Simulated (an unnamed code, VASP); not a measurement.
# Ga2O3 (partly crystallised Ga2O3) in two plane-wave programs

One calculation is typed for both programs; each brings its own data sets. How far apart do they land? Of the first pair: The structure shown is the start of the unnamed-code relaxation below; VASP solves that cell, so the two are compared at the walk's first step.

Calculated with the unnamed code; plane waves, with VASP 6.6.1 beside it; PBE.

## 1. The structure

The cell holds 95 atoms: 38 Ga and 57 O. Its edges and angles: a = 10.077 Å, b = 10.077 Å, c = 10.077 Å, α = 90.0°, β = 90.0°, γ = 90.0°. As first built, before any earlier steps moved the atoms or strained the cell (in the runner's words): 95 atoms (38 Fe, 57 O) placed at random at 4.97 g/cm^3, melted at 5000 K for 10 ps at fixed volume with the Morse and Coulomb pair potential with partial charges (Pedone, Malavasi, Menziani, Cormack and Segre, J. Phys. Chem. B 110, 11780 (2006)). Quenched from 5000 K to 300 K at 50 K/ps and fixed volume, held 5 ps, then minimised at fixed cell. Then Fe was replaced by Ga and the cell scaled by 1.003 (the potential has no terms for the new elements, so the cell is a start for a DFT relaxation).

## 2. The unnamed code: relaxation, PBE

The unnamed code runs on its PAW soft_1 files.

The two programs are compared at the cell with which this relaxation starts, whose forces are those of its first step.

Contents of input.yaml:

```yaml
crystal:
  lattice:
    - [10.07704, 0.0, 0.0]
    - [0.0, 10.07704, 0.0]
    - [0.0, 0.0, 10.07704]
  atoms:
    - { symbol: Ga, position: [0.2301, 0.85013, 0.32394] }
    - { symbol: Ga, position: [0.09649, 0.33002, 0.91268] }
    - { symbol: Ga, position: [0.7654, 0.59838, 0.44118] }
    - { symbol: Ga, position: [0.3599, 0.60255, 0.1907] }
    - { symbol: Ga, position: [0.84792, 0.59915, 0.80346] }
    - { symbol: Ga, position: [0.29975, 0.30662, 0.68074] }
    - { symbol: Ga, position: [0.86592, 0.85331, 0.26846] }
    - { symbol: Ga, position: [0.59069, 0.38353, 0.26614] }
    - { symbol: Ga, position: [0.69438, 0.6458, 0.1108] }
    - { symbol: Ga, position: [0.1421, 0.58052, 0.77515] }
    - { symbol: Ga, position: [0.46828, 0.92239, 0.14862] }
    - { symbol: Ga, position: [0.28508, 0.03636, 0.87912] }
    - { symbol: Ga, position: [0.11671, 0.0828, 0.58864] }
    - { symbol: Ga, position: [0.56214, 0.21119, 0.94752] }
    - { symbol: Ga, position: [0.61831, 0.74103, 0.70359] }
    - { symbol: Ga, position: [0.90885, 0.35149, 0.33916] }
    - { symbol: Ga, position: [0.86063, 0.12919, 0.78758] }
    - { symbol: Ga, position: [0.41851, 0.56108, 0.49701] }
    - { symbol: Ga, position: [0.98011, 0.35356, 0.62124] }
    - { symbol: Ga, position: [0.62925, 0.372, 0.62409] }
    - { symbol: Ga, position: [0.09544, 0.81933, 0.03975] }
    - { symbol: Ga, position: [0.83544, 0.37705, 0.04798] }
    - { symbol: Ga, position: [0.39567, 0.74825, 0.89779] }
    - { symbol: Ga, position: [0.98152, 0.09708, 0.05154] }
    - { symbol: Ga, position: [0.7396, 0.9037, 0.9522] }
    - { symbol: Ga, position: [0.99073, 0.85442, 0.74702] }
    - { symbol: Ga, position: [0.00306, 0.58856, 0.1821] }
    - { symbol: Ga, position: [0.77118, 0.09979, 0.51564] }
    - { symbol: Ga, position: [0.42561, 0.12042, 0.4142] }
    - { symbol: Ga, position: [0.05229, 0.09866, 0.31483] }
[... 59 atom lines left out ...]
    - { symbol: O, position: [0.58274, 0.0056, 0.29956] }
    - { symbol: O, position: [0.0459, 0.95882, 0.1737] }
    - { symbol: O, position: [0.27622, 0.87817, 0.98622] }
    - { symbol: O, position: [0.59222, 0.81112, 0.04398] }
    - { symbol: O, position: [0.45879, 0.24867, 0.28346] }
    - { symbol: O, position: [0.02718, 0.44884, 0.04965] }
kpoints:
  mp_grid: { grid: [1, 1, 1] }
hamiltonian:
  xc: pbe
  pseudopotentials: { kind: paw, paw: { folder: soft_1 } }
scf:
  occupations: { method: fixed }
output:
  forces: true
relax:
  f_tol: 0.05
  max_steps: 150
  cell: {}
```

The run is started by

```
dft run input.yaml --threads 4 --pin off --max-ram 8192MiB --backend cpu --events-out ev --progress --plain --runs-dir out
```

Numbers of over 12 decimals in the logs are rounded to 6 here.

Output:

```text
Engine: dft, x86_64-unknown-linux-gnu
Pseudopotentials: kind: paw
Pseudopotential: Ga, paw, valence charge 13, recommended cutoff 420 eV (normal), soft_1/Ga.paw
Pseudopotential: O, paw, valence charge 6, recommended cutoff 420 eV (normal), soft_1/O.paw
Functional definition: PBE
  parameter kappa = 0.804
  parameter beta = 0.066725
  exchange = pbe_x(kappa = kappa, mu = beta*pi^2/3)
  correlation = pbe_c(beta = beta)
Crystal: 95 atoms, lattice volume = 1023.291 Å³
Basis set: ecut = 420 eV, 20005 PW (Γ), exchange–correlation on 144×144×144 points (8 copies of the dense FFT grid, shifted against one another)
Bands: 513, of which v1, the nominal top of the filled ones, is band 418 counted from 1 (417 counted from 0)
Symmetry: 1 space group operations
Space group: P1 (ITA 1), of the structure as read, at distance tolerance 1.0e-4 Å
k-points: 1
Non-local potential: Ga, projectors of the file, l = 0: 2, l = 1: 2, l = 2: 3, l = 3: 1
Non-local potential: O, projectors of the file, l = 0: 2, l = 1: 2, l = 2: 1
PAW form: soft (Blöchl's): semilocal exchange-correlation on the pseudo side does not see the compensation charge
PAW one-centre angular grid: Ga, 590 points (default); XC on 64 Gauss nodes
PAW one-centre angular grid: O, 110 points (default); XC on 64 Gauss nodes
Initial density: superposition of atomic densities (chi_scale 0.1, normalization cell, long waves kept (reshape's long-wave potential 0.12 eV rms))
Initial wavefunctions: pseudopotential atomic-orbital guess
Functional: x = pbe(κ = 0.804, μ = 0.219515), c = pbe(β = 0.066725)
SCF iter   1: F=—  HF=-176135.316819 eV  |F-HF|=—  |Δ(HF+E_count)|=         —  Δρ=1.17e-1  dr2=6.34e1  ethr=3.10e-3  ⟨swp⟩=4.0  Hψ=1307  notcnv=0  defer=88
preconditioner: auto → Resta (q_TF=auto, 2.638 Å⁻¹)  ε∞=4.4  [insulator: Δε(μ)=1.586 eV  Ē_g=18.098 eV  n_scr=304 (ndim 8)  ℏωp=33.6 eV  f_vac=0.010  ε∞_Penn≈4.4]
SCF iter   2: F=—  HF=-176119.072014 eV  |F-HF|=—  |Δ(HF+E_count)|=    1.62e1  Δρ=5.31e-2  dr2=1.32e1  ethr=3.10e-3  ⟨swp⟩=2.0  Hψ=927  notcnv=0  defer=87
SCF iter   3: F=—  HF=-176114.231851 eV  |F-HF|=—  |Δ(HF+E_count)|=    4.84e0  Δρ=1.60e-2  dr2=1.95e0  ethr=1.58e-3  ⟨swp⟩=3.0  Hψ=829  notcnv=0  defer=90
SCF iter   4: F=—  HF=-176113.633858 eV  |F-HF|=—  |Δ(HF+E_count)|=   5.98e-1  Δρ=4.66e-3  dr2=1.91e-1  ethr=2.33e-4  ⟨swp⟩=2.0  Hψ=803  notcnv=0  defer=93
SCF iter   5: F=—  HF=-176113.752393 eV  |F-HF|=—  |Δ(HF+E_count)|=   1.19e-1  Δρ=3.01e-3  dr2=6.89e-2  ethr=2.28e-5  ⟨swp⟩=2.0  Hψ=967  notcnv=0  defer=93
SCF iter   6: F=—  HF=-176113.780100 eV  |F-HF|=—  |Δ(HF+E_count)|=   2.77e-2  Δρ=9.61e-4  dr2=7.96e-3  ethr=8.24e-6  ⟨swp⟩=2.0  Hψ=832  notcnv=0  defer=93
SCF iter   7: F=—  HF=-176113.781017 eV  |F-HF|=—  |Δ(HF+E_count)|=   9.17e-4  Δρ=4.63e-4  dr2=2.16e-3  ethr=9.52e-7  ⟨swp⟩=2.0  Hψ=831  notcnv=0  defer=93
SCF iter   8: F=—  HF=-176113.781698 eV  |F-HF|=—  |Δ(HF+E_count)|=   6.80e-4  Δρ=1.16e-4  dr2=1.84e-4  ethr=2.59e-7  ⟨swp⟩=2.0  Hψ=803  notcnv=0  defer=88
SCF iter   9: F=—  HF=-176113.781918 eV  |F-HF|=—  |Δ(HF+E_count)|=   2.20e-4  Δρ=1.26e-4  dr2=1.44e-4  ethr=2.20e-8  ⟨swp⟩=2.0  Hψ=844  notcnv=0  defer=87
SCF iter  10: F=—  HF=-176113.781893 eV  |F-HF|=—  |Δ(HF+E_count)|=   2.54e-5  Δρ=2.05e-5  dr2=6.47e-6  ethr=1.72e-8  ⟨swp⟩=2.0  Hψ=828  notcnv=0  defer=87
SCF iter  11: F=—  HF=-176113.783061 eV  |F-HF|=—  |Δ(HF+E_count)|=   1.17e-3  Δρ=1.89e-5  dr2=3.27e-6  ethr=7.74e-10  ⟨swp⟩=2.0  Hψ=844  notcnv=0  defer=87
SCF iter  12: F=—  HF=-176113.783061 eV  |F-HF|=—  |Δ(HF+E_count)|=   2.30e-7  Δρ=8.33e-6  dr2=6.43e-7  ethr=3.91e-10  ⟨swp⟩=2.0  Hψ=844  notcnv=0  defer=87
SCF iter  13: F=-176113.783061 eV  HF=-176113.783061 eV  |F-HF|=5.08e-8  |Δ(HF+E_count)|=   9.22e-8  Δρ=2.14e-6  dr2=5.27e-8  ethr=1.20e-11  ⟨swp⟩=2.0  Hψ=1735  notcnv=0
SCF 1 converged in 13 iterations: F = -176113.783061 eV  dr2 = 5.27e-8
  greatest PAW one-centre occupation: 0.998 electrons in one spin orbital (limit 2), on the Ga atom at site 22 (counted from 0), in its partial waves of l = 2
relax step   1: F+E_penalty+E_count = -176113.78306118 eV  Δ(F+E_penalty+E_count) = +0.000e0 eV  max|allowed force component| = 1.003e0 eV/Å  Δτ_max = 0.0000 Å  P = -6.540 GPa  Ω = 1023.291 Å³  (13 SCF iters, dr2 threshold 1.00e-7 eV, accepted)
Crystal: 95 atoms, lattice volume = 1002.159 Å³
Basis set: ecut = 420 eV, 19579 PW (Γ), exchange–correlation on 144×144×144 points (8 copies of the dense FFT grid, shifted against one another)
Initial density: handed on by an earlier stage of this run
Initial wavefunctions: those handed on with the density
iter 1 solved again at ethr=1.18e-4 eV; its pass at ethr=3.10e-3 eV (dr2=9.86e-1 eV) is discarded
SCF iter   1: F=—  HF=-176115.937397 eV  |F-HF|=—  |Δ(HF+E_count)|=         —  Δρ=1.70e-2  dr2=9.89e-1  ethr=1.18e-4  ⟨swp⟩=1.0  Hψ=2166  notcnv=0  defer=93
[...]
atom  90  O     -0.00386821    -0.00250559    -0.00014094
  atom  91  O     -0.00128930    -0.00123395     0.00001270
  atom  92  O     -0.00159449     0.00306644    -0.00137039
  atom  93  O      0.00115605    -0.00008316     0.00075156
  atom  94  O      0.00033398    -0.00126850     0.00355114
  atom  95  O     -0.00078523    -0.00193949    -0.00277029
  max |Σ_I F_I| component: 7.53e-6 eV/Å
--- Stress (GPa, compression-positive) ---
        0.002703       0.003817      -0.001248
        0.003817       0.010289      -0.004539
       -0.001248      -0.004539      -0.001930
  P = ⅓ Tr σ = 0.0037 GPa (0.037 kbar)
--- Relaxed structure (27 steps of the walk, 26 accepted, 3 SCFs on fresh bases) ---
  F+E_penalty+E_count = -176120.51139854 eV   max|allowed force component| = 8.337e-3 eV/Å   (the final SCF, on the basis selected at the relaxed cell)
  cell:  # Å, volume = 1094.3958 Å³
    - [10.473215, 0.154039, 0.114212]
    - [0.154039, 10.052035, 0.237065]
    - [0.114212, 0.237065, 10.404483]
  atoms:
    - { symbol: Ga, position: [0.270004, 0.888304, 0.365249] }
    - { symbol: Ga, position: [0.082078, 0.341293, 0.897971] }
    - { symbol: Ga, position: [0.767329, 0.575647, 0.505529] }
    - { symbol: Ga, position: [0.410126, 0.629013, 0.221989] }
    - { symbol: Ga, position: [0.844416, 0.622870, 0.813328] }
    - { symbol: Ga, position: [0.311541, 0.263518, 0.632047] }
    - { symbol: Ga, position: [0.851367, 0.776182, 0.327200] }
    - { symbol: Ga, position: [0.616103, 0.368952, 0.221227] }
    - { symbol: Ga, position: [0.697977, 0.647810, 0.093061] }
    - { symbol: Ga, position: [0.127390, 0.618401, 0.836250] }
    - { symbol: Ga, position: [0.497758, 0.938962, 0.174560] }
    - { symbol: Ga, position: [0.240284, 0.047545, 0.848104] }
    - { symbol: Ga, position: [0.096136, 0.117809, 0.529724] }
    - { symbol: Ga, position: [0.565698, 0.216996, 0.945186] }
    - { symbol: Ga, position: [0.590902, 0.709208, 0.732973] }
    - { symbol: Ga, position: [0.874367, 0.320627, 0.364861] }
    - { symbol: Ga, position: [0.818424, 0.138222, 0.787172] }
    - { symbol: Ga, position: [0.443981, 0.530805, 0.510745] }
    - { symbol: Ga, position: [1.026491, 0.413293, 0.608781] }
    - { symbol: Ga, position: [0.622535, 0.313929, 0.623482] }
    - { symbol: Ga, position: [0.174810, 0.816907, 0.090005] }
    - { symbol: Ga, position: [0.835741, 0.355283, 0.050247] }
    - { symbol: Ga, position: [0.382457, 0.752171, 0.912309] }
    - { symbol: Ga, position: [0.963558, 0.074829, 0.010948] }
[...]
- { symbol: Ga, position: [0.319025, 0.819974, 0.635885] }
    - { symbol: Ga, position: [0.195053, 0.375312, 0.352561] }
    - { symbol: Ga, position: [0.113982, 0.648588, 0.410210] }
    - { symbol: Ga, position: [0.527325, 0.029988, 0.685532] }
    - { symbol: Ga, position: [0.561810, 0.841743, 0.443007] }
    - { symbol: Ga, position: [0.770897, 0.071261, 0.231550] }
    - { symbol: Ga, position: [0.413200, 0.444501, 0.844361] }
    - { symbol: Ga, position: [0.369614, 0.211387, 0.136600] }
    - { symbol: O, position: [0.727649, 0.778771, 0.836587] }
    - { symbol: O, position: [0.155040, 0.484757, 0.508346] }
    - { symbol: O, position: [0.496165, 0.609068, 0.861544] }
    - { symbol: O, position: [0.384031, 0.427328, 0.655053] }
    - { symbol: O, position: [0.173777, 0.771246, 0.266774] }
    - { symbol: O, position: [0.443848, 0.791054, 0.299016] }
    - { symbol: O, position: [0.874137, 0.421181, 0.514736] }
    - { symbol: O, position: [0.947344, 0.020622, 0.590222] }
    - { symbol: O, position: [0.938882, 0.680991, 0.454163] }
    - { symbol: O, position: [0.129207, 0.163538, 0.931826] }
    - { symbol: O, position: [0.693267, 0.712708, 0.397071] }
    - { symbol: O, position: [0.119283, 0.249618, 0.657295] }
    - { symbol: O, position: [0.794716, -0.00268388, 0.068584] }
    - { symbol: O, position: [0.371211, 0.135849, 0.759474] }
    - { symbol: O, position: [0.887658, 0.242678, 0.908259] }
    - { symbol: O, position: [0.925524, 0.178470, 0.169494] }
    - { symbol: O, position: [0.782609, 0.539436, 0.971307] }
    - { symbol: O, position: [0.791598, 0.419305, 0.234278] }
    - { symbol: O, position: [0.286635, 0.228302, 0.460282] }
    - { symbol: O, position: [-0.00957957, 0.722538, 0.751896] }
    - { symbol: O, position: [0.477582, 0.081939, 0.047633] }
    - { symbol: O, position: [0.077066, 0.691403, 1.001196] }
    - { symbol: O, position: [0.769224, 0.199656, 0.629802] }
    - { symbol: O, position: [0.089807, 0.520663, 0.275017] }
[...]
- { symbol: O, position: [0.647545, 0.067436, 0.838588] }
    - { symbol: O, position: [0.677846, 0.268787, 0.077586] }
    - { symbol: O, position: [0.603055, -0.00469359, 0.306237] }
    - { symbol: O, position: [0.078478, 0.978512, 0.119910] }
    - { symbol: O, position: [0.283931, 0.907632, 0.962572] }
    - { symbol: O, position: [0.595250, 0.813176, 0.063828] }
    - { symbol: O, position: [0.480594, 0.266359, 0.272608] }
    - { symbol: O, position: [0.00431861, 0.415174, 0.045744] }
```

Elapsed: 4.1 min, on 4 threads of Intel Xeon Platinum 8559C (Emerald Rapids), shared host; peak memory 1.8 GiB.

Reading the cycles: dr2 is the Hartree energy of the density residual (eV), the measure of convergence; HF is the Harris–Foulkes estimate of the energy, which meets the free energy F at convergence.

## 3. VASP: single point, PBE, start cell, pair 1

The same cell, functional and mesh now go to VASP, with its own data sets.

Lines of VASP's logs that name or quote its potential files are left out.

Contents of INCAR:

```
SYSTEM = Ga2O3
PREC = Accurate
ENCUT = 520
EDIFF = 1E-06
NELM = 120
ISMEAR = 0
SIGMA = 0.01
LREAL = Auto
ALGO = Normal
GGA = PE
NBANDS = 488
LORBIT = 11
LWAVE = .FALSE.
LCHARG = .FALSE.
ISIF = 2
LASPH = .TRUE.
GGA_COMPAT = .FALSE.
EFERMI = MIDGAP
NCORE = 2
```

Contents of POSCAR:

```
Ga2O3
1.0
   10.0770400000      0.0000000000      0.0000000000
    0.0000000000     10.0770400000      0.0000000000
    0.0000000000      0.0000000000     10.0770400000
Ga O
38 57
Direct
    0.2300973302      0.8501305939      0.3239443329
    0.0964866667      0.3300175448      0.9126787231
    0.7654033327      0.5983800799      0.4411811405
    0.3598973508      0.6025479704      0.1907008407
    0.8479176425      0.5991541167      0.8034601431
    0.2997507204      0.3066178163      0.6807356128
    0.8659189603      0.8533061296      0.2684617705
    0.5906893294      0.3835253209      0.2661396601
    0.6943804927      0.6458047204      0.1107964243
    0.1420952978      0.5805176917      0.7751482578
    0.4682823528      0.9223938776      0.1486150695
    0.2850837151      0.0363598835      0.8791172805
    0.1167108595      0.0828020927      0.5886351548
    0.5621392790      0.2111929694      0.9475203036
    0.6183065662      0.7410310964      0.7035895461
    0.9088482332      0.3514921048      0.3391571334
    0.8606297087      0.1291946842      0.7875824647
    0.4185058311      0.5610774593      0.4970110270
    0.9801092384      0.3535562030      0.6212439367
    0.6292522407      0.3720040806      0.6240919953
    0.0954446941      0.8193278979      0.0397537372
    0.8354437414      0.3770452434      0.0479803593
    0.3956717449      0.7482455165      0.8977933996
    0.9815183824      0.0970820797      0.0515429134
    0.7396021054      0.9036979113      0.9522042187
    0.9907274358      0.8544175671      0.7470249200
    0.0030564531      0.5885557664      0.1820971238
    0.7711788382      0.0997912085      0.5156375285
    0.4256110921      0.1204222669      0.4141990108
    0.0522871796      0.0986599239      0.3148345149
[... 59 atom lines left out ...]
    0.5827405667      0.0055968816      0.2995621730
    0.0458964140      0.9588232259      0.1737018013
    0.2762219858      0.8781745433      0.9862221446
    0.5922175559      0.8111211229      0.0439811691
    0.4587855164      0.2486742139      0.2834562530
    0.0271806007      0.4488421203      0.0496475155
```

Contents of KPOINTS:

```
Automatic mesh
0
Gamma
1 1 1
0 0 0
```

PAW data sets: Ga_d and O (PBE family, release 64).

The run is started by

```
mpirun -np 8 vasp_gam
```

Output:

```text
[banner, memory and clock lines left out]
running    8 mpi-ranks, on    1 nodes
[...]
LDA part: xc-table for (Slater+PW92), standard interpolation
 POSCAR, INCAR and KPOINTS ok, starting setup
[...]
entering main loop
       N       E                     dE             d eps       ncg     rms          rms(c)
DAV:   1     0.242356105521E+05    0.24236E+05   -0.29012E+05  1000   0.365E+03
DAV:   2     0.580692548533E+04   -0.18429E+05   -0.17467E+05   976   0.107E+03
DAV:   3     0.280606445503E+03   -0.55263E+04   -0.52292E+04  1216   0.392E+02
DAV:   4    -0.549911484177E+03   -0.83052E+03   -0.80454E+03  1128   0.157E+02
[...]
DAV:  19    -0.549533148289E+03    0.19133E-05   -0.10766E-05  1320   0.409E-02    0.291E-03
DAV:  20    -0.549533149859E+03   -0.15695E-05   -0.26985E-05  1016   0.133E-02    0.212E-03
DAV:  21    -0.549533149900E+03   -0.40876E-07   -0.19362E-06   688   0.784E-03
   1 F= -.54953315E+03 E0= -.54953315E+03  d E =0.000000E+00
```

OUTCAR, selected parts (step 3):

```text
  FREE ENERGIE OF THE ION-ELECTRON SYSTEM (eV)
  ---------------------------------------------------
  free  energy   TOTEN  =      -549.5331498997 eV

  energy  without entropy=     -549.5331498997  energy(sigma->0) =     -549.53314990

[... 2 further parts left out ...]
[key lines of the parts left out:]
E-fermi :   4.5634
```

The run ends at a pressure of -5.86 GPa, with forces up to 1.3 eV/Å.

(Continued in part 2 of 2.)

[Lines on the potential files, build, host, timing and source positions are cut from VASP's logs without a mark.]

[Logs are printed without paths, hosts, clocks, repeated set-up lines and the standing remarks that a program may print on its own settings, such as how far it seeks lower states.]

[Hosts, paths, dates, database ids (printed as entryN), source tags and the programs' standing remarks are cut or masked in the printed files.]

[VASP runs that did not converge can be left out without a line of their own.]
